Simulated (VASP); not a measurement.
**A VASP 6.6.1 single-point calculation on KCaF₃**

INCAR

```
LASPH = .TRUE.
NBANDS = 28
NSW = 0
GGA = PE
LWAVE = .FALSE.
LCHARG = .FALSE.
EDIFF = 1E-7
IBRION = -1
NELECT = 40.5
ISMEAR = -4
NELM = 120
LREAL = .FALSE.
PREC = Accurate
SIGMA = 0.2
ENCUT = 520
ISIF = 2
```

KPOINTS

```
KPOINTS created by Atomic Simulation Environment
0
Gamma
6 6 6
0 0 0
```

POSCAR

```
K  Ca F
 1.0000000000000000
     4.2036137895000003    0.0000000000000000    0.0000000000000000
     0.0000000000000000    4.4160245713000004    0.0000000000000000
     0.0000000000000000    0.0000000000000000    4.4160245713000004
 K   Ca  F
   1   1   3
Cartesian
  2.1018068947500002  2.2080122856499997  2.2080122856499997
  0.0000000000000000  0.0000000000000000  0.0000000000000000
  0.0000000000000000  2.2080122856499997  0.0000000000000000
  0.0000000000000000  0.0000000000000000  2.2080122856499997
  2.1018068947500002  0.0000000000000000  0.0000000000000000
```

The recommended PBE PAW datasets give the neutral cell 40 valence electrons.

Command

```
mpirun -np 1 vasp_std
```

OSZICAR

```
N       E                     dE             d eps       ncg     rms          rms(c)
DAV:   1     0.391390598802E+03    0.39139E+03   -0.21963E+04  2240   0.142E+03
DAV:   2    -0.152442236659E+01   -0.39292E+03   -0.38581E+03  2736   0.404E+02
DAV:   3    -0.243982079669E+02   -0.22874E+02   -0.22729E+02  2952   0.989E+01
DAV:   4    -0.259156426498E+02   -0.15174E+01   -0.15143E+01  4012   0.157E+01
DAV:   5    -0.259264583814E+02   -0.10816E-01   -0.10814E-01  2828   0.150E+00    0.101E+01
DAV:   6    -0.229232002237E+02    0.30033E+01   -0.12243E+01  2532   0.198E+01    0.407E+00
DAV:   7    -0.228228738226E+02    0.10033E+00   -0.68449E-01  3400   0.525E+00    0.256E+00
DAV:   8    -0.227489008876E+02    0.73973E-01   -0.20498E-01  2932   0.368E+00    0.535E-01
DAV:   9    -0.227471598452E+02    0.17410E-02   -0.45913E-02  3324   0.134E+00    0.215E-01
DAV:  10    -0.227471394849E+02    0.20360E-04   -0.31398E-03  3196   0.351E-01    0.120E-01
DAV:  11    -0.227471475618E+02   -0.80770E-05   -0.48112E-04  3188   0.156E-01    0.471E-02
DAV:  12    -0.227471724695E+02   -0.24908E-04   -0.58293E-05  3248   0.503E-02    0.822E-03
DAV:  13    -0.227471732934E+02   -0.82388E-06   -0.26359E-06  3136   0.989E-03    0.750E-03
DAV:  14    -0.227471718723E+02    0.14211E-05   -0.34927E-06  2916   0.123E-02    0.170E-03
DAV:  15    -0.227471719499E+02   -0.77623E-07   -0.16087E-07  2252   0.337E-03
   1 F= -.22747172E+02 E0= -.22747172E+02  d E =0.000000E+00
```

From OUTCAR

```
k-points           NKPTS =     40   k-points in BZ     NKDIM =     40   number of bands    NBANDS=     28

   NELECT =      40.5000    total number of electrons

   dimension x,y,z NGX =    32 NGY =   36 NGZ =   36
   dimension x,y,z NGXF=    64 NGYF=   72 NGZF=   72

  energy-cutoff  :      520.00
  volume of cell :       81.98
      direct lattice vectors                 reciprocal lattice vectors
     4.203613790  0.000000000  0.000000000     0.237890551  0.000000000  0.000000000
     0.000000000  4.416024571  0.000000000     0.000000000  0.226448015  0.000000000
     0.000000000  0.000000000  4.416024571     0.000000000  0.000000000  0.226448015

 k-points in reciprocal lattice and weights: KPOINTS created by Atomic Simulation Env
   0.00000000  0.00000000  0.00000000       0.005
   0.16666667  0.00000000  0.00000000       0.009
   0.33333333  0.00000000  0.00000000       0.009
   0.50000000  0.00000000  0.00000000       0.005
   0.00000000  0.16666667  0.00000000       0.019
   0.16666667  0.16666667  0.00000000       0.037
   0.33333333  0.16666667  0.00000000       0.037
   0.50000000  0.16666667  0.00000000       0.019
   ...

 E-fermi :   5.7041

 k-point     1 :       0.0000    0.0000    0.0000
  band No.  band energies     occupation
      1     -37.5114      2.00000
      2     -28.6411      2.00000
      3     -21.8777      2.00000
      4     -21.5813      2.00000
      5     -21.5181      2.00000
      6     -18.8030      2.00000
      7     -18.7047      2.00000
      8     -18.7047      2.00000
      9     -12.1248      2.00000
     10     -12.1248      2.00000
     11     -12.0926      2.00000
     12      -3.3951      2.00000
     13      -3.3951      2.00000
     14      -3.1901      2.00000
     15      -2.8893      2.00000
     16      -2.8893      2.00000
     17      -2.7659      2.00000
     18      -2.5450      2.00000
     19      -2.5450      2.00000
     20      -2.5261      2.00000
     21       3.8921      2.00000
     22       6.5208      0.00000
     23       6.6966      0.00000
     24       6.7209      0.00000
     25       6.7209      0.00000
     26       6.7556      0.00000
     27       9.1675      0.00000
     28       9.4047      0.00000

 k-point     2 :       0.1667    0.0000    0.0000
  band No.  band energies     occupation
      1     -37.5079      2.00000
      2     -28.6391      2.00000
      3     -22.0909      2.00000
      4     -21.5903      2.00000
      5     -21.5168      2.00000
      6     -18.7018      2.00000
      7     -18.7018      2.00000
      8     -18.4621      2.00000
      9     -12.1207      2.00000
     10     -12.1207      2.00000
     11     -12.1057      2.00000
     12      -3.3955      2.00000
     13      -3.3955      2.00000
     14      -3.3727      2.00000
     15      -2.9545      2.00000
     16      -2.9545      2.00000
     17      -2.8373      2.00000
     18      -2.8171      2.00000
     19      -2.5632      2.00000
     20      -2.5632      2.00000
     21       4.2907      1.99989
     22       6.6268      0.00000
     23       6.9044      0.00000
     24       6.9443      0.00000
     25       6.9443      0.00000
     26       6.9842      0.00000
     27       9.1240      0.00000
     28       9.7298      0.00000

 ...

  Total        9.8422767      6.6244467      6.6244467      0.0000000      0.0000000      0.0000000
  in kB      192.3624863    129.4715725    129.4715725      0.0000000      0.0000000      0.0000000
  external PRESSURE =     150.4352104 kB  Pullay stress =       0.0000000 kB

 POSITION                                       TOTAL-FORCE (eV/Angst)
 -----------------------------------------------------------------------------------
      2.10181      2.20801      2.20801         0.000000      0.000000      0.000000
      0.00000      0.00000      0.00000         0.000000      0.000000      0.000000
      0.00000      2.20801      0.00000         0.000000      0.000000      0.000000
      0.00000      0.00000      2.20801         0.000000      0.000000      0.000000
      2.10181      0.00000      0.00000         0.000000      0.000000      0.000000
 -----------------------------------------------------------------------------------
    total drift:                                0.000000      0.000000     -0.000000

  FREE ENERGIE OF THE ION-ELECTRON SYSTEM (eV)
  ---------------------------------------------------
  free  energy   TOTEN  =       -22.7471719499 eV

  energy  without entropy=      -22.7471719499  energy(sigma->0) =      -22.74717195
```

It converged. Results: pressure 15.0 GPa.

The cell is charged and sits in a uniform background.

On sound settings PBE gives a gap of 6.55 eV on its mesh and a pressure of 5.9 GPa for the intended cell.

The run took about 90 s on one core of a shared host (Intel Xeon Platinum 8488C) and held 0.24 GiB at most.
